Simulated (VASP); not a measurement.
# P8HC in VASP: single point with PBE+D3(BJ)

Aim: the single point of P8HC with PBE+D3(BJ).

Program: VASP 6.6.1. These are calculated values, not measurements. Logs are shortened: lines on timing, memory, paths and dates and some standing lists are left out, and cuts for length are marked.

**1. The cell of the first run**

The cell holds a slab with vacuum, 10 atoms: a = 3.323 Å, b = 4.167 Å, c = 27.364 Å, α = 90.00°, β = 90.00°, γ = 90.00°.

**2. Single point, PBE+D3(BJ)**

Contents of INCAR:

```
PREC     = Accurate       # precision mode
ENCUT    = 520            # plane-wave cutoff, eV
EDIFF    = 1E-7           # SCF threshold, eV
ISMEAR   = 0              # smearing method
SIGMA    = 0.1            # smearing width, eV
LREAL    = False          # projectors in reciprocal space
LASPH    = True           # aspherical terms in the spheres
NELM     = 100            # most SCF steps
ALGO     = Normal         # electronic algorithm
ISIF     = 2              # what is computed and relaxed
LWAVE    = False          # write WAVECAR
LCHARG   = False          # write CHGCAR
LDIPOL   = True         
IDIPOL   = 3            
DIPOL    = 0.5 0.5 0.478
GGA      = PE             # functional
IVDW     = 12             # dispersion correction
NBANDS   = 34             # bands
```

Contents of KPOINTS:

```
Automatic mesh
0
Gamma
  9 7 1
```

Contents of POSCAR:

```
P8HC
1.0
    3.3225242949      0.0000000000      0.0000000000
    0.0000000000      4.1668621241      0.0000000000
    0.0000000000      0.0000000000     27.3641153213
P C H
8 1 1
Direct
    0.5000000000      0.9280971978      0.3106257922
    0.0000000000      0.5719028022      0.3106257922
    0.5000000000      0.0719028022      0.3898666122
    0.0000000000      0.4280971978      0.3898666122
   -0.0020873244      0.9336340475      0.4946144910
    0.5020873244      0.5663659525      0.4946144910
    0.0291338199      0.0575043065      0.5725047382
    0.4708661801      0.4424956935      0.5725047382
    0.2500000000      0.7500000000      0.6049223647
    0.2500000000      0.7500000000      0.6447240542
```

Potentials or basis: VASP PAW PBE potentials, release 64 (P, C, H).

Started as:

```
$ cat potpaw_PBE.64/P/POTCAR potpaw_PBE.64/C/POTCAR potpaw_PBE.64/H/POTCAR > POTCAR
$ mpirun -np 1 vasp_std > vasp.out
```

OUTCAR:

```text
PREC = Accurate
   ENCUT = 520
   EDIFF = 1E-7
   ISMEAR = 0
   LREAL = False
   LASPH = True
   NELM = 100
   ISIF = 2
   GGA = PE
   IVDW = 12
 IVDW          = 12

 ion  position               nearest neighbor table
   1  0.500  0.928  0.311-   2 2.23   2 2.23   3 2.25
   2  0.000  0.572  0.311-   1 2.23   1 2.23   4 2.25
   3  0.500  0.072  0.390-   4 2.23   4 2.23   1 2.25
   4  0.000  0.428  0.390-   3 2.23   3 2.23   2 2.25
   5  0.998  0.934  0.495-   7 2.20   6 2.25   6 2.27
   6  0.502  0.566  0.495-   8 2.20   5 2.25   5 2.27
   7  0.029  0.058  0.573-   9 1.72   8 2.17   5 2.20   8 2.45   8 2.95
   8  0.471  0.442  0.573-   9 1.72   7 2.17   6 2.20   7 2.45   7 2.95
   9  0.250  0.750  0.605-  10 1.09   8 1.72   7 1.72
  10  0.250  0.750  0.645-   9 1.09

  LATTYP: Found a simple orthorhombic cell.
 ALAT       =     3.3225242949
 B/A-ratio  =     1.2541254041
 C/A-ratio  =     8.2359413785

  Lattice vectors:

 A1 = (   3.3225242949,   0.0000000000,   0.0000000000)
 A2 = (   0.0000000000,   4.1668621241,   0.0000000000)
 A3 = (   0.0000000000,   0.0000000000,  27.3641153213)

Analysis of symmetry for initial positions (statically):
=====================================================================
 Subroutine PRICEL returns:
 Original cell was already a primitive cell.

 Routine SETGRP: Setting up the symmetry group for a
 simple orthorhombic supercell.

 Subroutine GETGRP returns: Found  2 space group operations
 (whereof  1 operations were pure point group operations)
 out of a pool of  8 trial point group operations.

The static configuration has the point symmetry C_1 .
 The point group associated with its full space group is C_2 .

Analysis of symmetry for dynamics (positions and initial velocities):
=====================================================================
 Subroutine PRICEL returns:
 Original cell was already a primitive cell.

 Routine SETGRP: Setting up the symmetry group for a
 simple orthorhombic supercell.

 Subroutine GETGRP returns: Found  2 space group operations
 (whereof  1 operations were pure point group operations)
 out of a pool of  8 trial point group operations.

The dynamic configuration has the point symmetry C_1 .
 The point group associated with its full space group is C_2 .

 Subroutine INISYM returns: Found  2 space group operations
 (whereof  1 operations are pure point group operations),
 and found     1 'primitive' translations

[... 128 lines left out ...]
   IMIX   =      4    mixing-type and parameters
     AMIX     =   0.40;   BMIX     =  1.00
     AMIX_MAG =   1.60;   BMIX_MAG =  1.00
  volume/ion in A,a.u.               =      37.88       255.66
  Fermi-wavevector in a.u.,A,eV,Ry     =   0.804747  1.520752  8.811377  0.647618
  Thomas-Fermi vector in A             =   1.912862
   LORBIT       =      0    0 simple, 1 ext, 2 COOP (PROOUT), +10 PAW based schemes
   GGA     = PE    functional components
   LHFCALC =     F    Hartree Fock is set to
   AEXX    =    0.0000 exact exchange contribution
   IVDW    =    12    specifies the selected vdW correction
   LEPSILON=     F    determine dielectric tensor
   LRPA    =     F    only Hartree local field effects (RPA)
 non-spin polarized calculation
 Gauss-broadening in eV      SIGMA  =   0.10
  energy-cutoff  :      520.00
  volume of cell :      378.84
 maximum number of plane-waves:     10268
 NGX is ok and might be reduce to    28
   NGX = 13   NGY = 15   NGZ =101

 dipolmoment           0.000000      0.000000      0.165776 electrons x Angstroem

 number of electron      44.9999992 magnetization

 dipolmoment           0.000000      0.000000     -0.116303 electrons x Angstroem

 Free energy of the ion-electron system (eV)
  ---------------------------------------------------
  ext. energy  EPLUGINS =         0.00000000
  ---------------------------------------------------
  free energy    TOTEN  =       -53.39737792 eV

  energy without entropy =      -53.38580137  energy(sigma->0) =      -53.39158965

 E-fermi :   0.9674     XC(G=0):  -4.5081

 val. band max:        0.9662042249   @ k =   0.3333  -0.2857   0.0000
 cond. band min:       1.0082250999   @ k =   0.3333   0.0000   0.0000
 fundamental gap:      0.0420208750
 Fermi energy:         0.9674189735

 k-point     1 :       0.0000    0.0000    0.0000
  band No.  band energies     occupation
      1     -16.2229      2.00000
      2     -15.0273      2.00000
      3     -13.5503      2.00000
      4     -12.2472      2.00000
      5     -10.1468      2.00000
      6      -9.6801      2.00000
[... 877 lines left out ...]
     33       4.2030      0.00000
     34       4.5720      0.00000

 [... further k-points ...]

------------------------ aborting loop because EDIFF is reached ----------------------------------------

 vacuum level on the upper side and lower side of the slab       (xc-potential included)        -0.890         0.607

 Edisp (eV)   -2.95782

 E8    (eV) :    -1.1380

  FORCE on cell =-STRESS in cart. coord.  units (eV):
  Direction    XX          YY          ZZ          XY          YZ          ZX
  --------------------------------------------------------------------------------------
  -------------------------------------------------------------------------------------
  Total       3.57787     5.92930    -0.61352    -0.95503     0.00000     0.00000
  in kB      15.13131    25.07581    -2.59467    -4.03897     0.00000     0.00000
  external pressure =       12.54 kB  Pullay stress =        0.00 kB

 VOLUME and BASIS-vectors are now :
 -----------------------------------------------------------------------------
  energy-cutoff  :      520.00
  volume of cell :      378.84
      direct lattice vectors                 reciprocal lattice vectors
     3.322524295  0.000000000  0.000000000     0.300975978  0.000000000  0.000000000
     0.000000000  4.166862124  0.000000000     0.000000000  0.239988742  0.000000000
     0.000000000  0.000000000 27.364115321     0.000000000  0.000000000  0.036544211

 POSITION                                       TOTAL-FORCE (eV/Angst)
 -----------------------------------------------------------------------------------
      1.66126      3.86725      8.50000         0.002859     -0.082609      0.101973
      0.00000      2.38304      8.50000        -0.002859      0.082609      0.101973
      1.66126      0.29961     10.66835         0.016448     -0.014528     -0.115223
      0.00000      1.78382     10.66835        -0.016448      0.014528     -0.115223
      3.31559      3.89032     13.53469         0.000140     -0.024548      0.061134
      1.66820      2.35997     13.53469        -0.000140      0.024548      0.061134
      0.09680      0.23961     15.66609         0.039075     -0.006360     -0.034200
      1.56446      1.84382     15.66609        -0.039075      0.006360     -0.034200
      0.83063      3.12515     16.55317         0.000000      0.000000     -0.060081
      0.83063      3.12515     17.64230         0.000000      0.000000      0.032713
 -----------------------------------------------------------------------------------
    total drift:                               -0.000000     -0.000000      0.000486

  FREE ENERGIE OF THE ION-ELECTRON SYSTEM (eV)
  ---------------------------------------------------
  free  energy   TOTEN  =       -56.3552018443 eV

  energy  without entropy=      -56.3436252929  energy(sigma->0) =      -56.34941357

 vacuum level on the upper side and lower side of the slab         3.533         5.054
```

stdout:

```text
POSCAR found type information on POSCAR P C H
 POSCAR found :  3 types and      10 ions
 scaLAPACK will be used
 LDA part: xc-table for (Slater+PW92), standard interpolation
 POSCAR, INCAR and KPOINTS ok, starting setup
 FFT: planning ... GRIDC
 FFT: planning ... GRID_SOFT
 FFT: planning ... GRID
 WAVECAR not read
 entering main loop
```

Run time: 10 min. Hardware: 1 thread of Intel Xeon Platinum 8488C (Sapphire Rapids), shared host; peak memory 0.67 GiB.

Results:

* Free energy: -56.3552 eV
* Largest force: 0.131 eV/Å
* Band gap on the k mesh: zero (an odd number of electrons rules out a gap without spin polarisation)
* Dispersion energy per atom: -0.296 eV

Forces on the atoms (eV/Å):
```
P    0.003 -0.083  0.102
P   -0.003  0.083  0.102
P    0.016 -0.015 -0.115
P   -0.016  0.015 -0.115
P    0.000 -0.025  0.061
P    0.000  0.025  0.061
P    0.039 -0.006 -0.034
P   -0.039  0.006 -0.034
C    0.000  0.000 -0.060
H    0.000  0.000  0.033
```

Levels at points of the mesh, in eV from the Fermi level:
| k point | band 19 | band 20 | band 21 | band 22 | band 23 | band 24 | band 25 | band 26 |
| --- | --- | --- | --- | --- | --- | --- | --- | --- |
| (0.00, 0.00, 0.00) | -2.64 | -2.36 | -2.04 | -0.50 | -0.07 | 0.52 | 0.64 | 1.36 |

The gap in the log of VASP goes by the Fermi energy; the results here count the filled bands.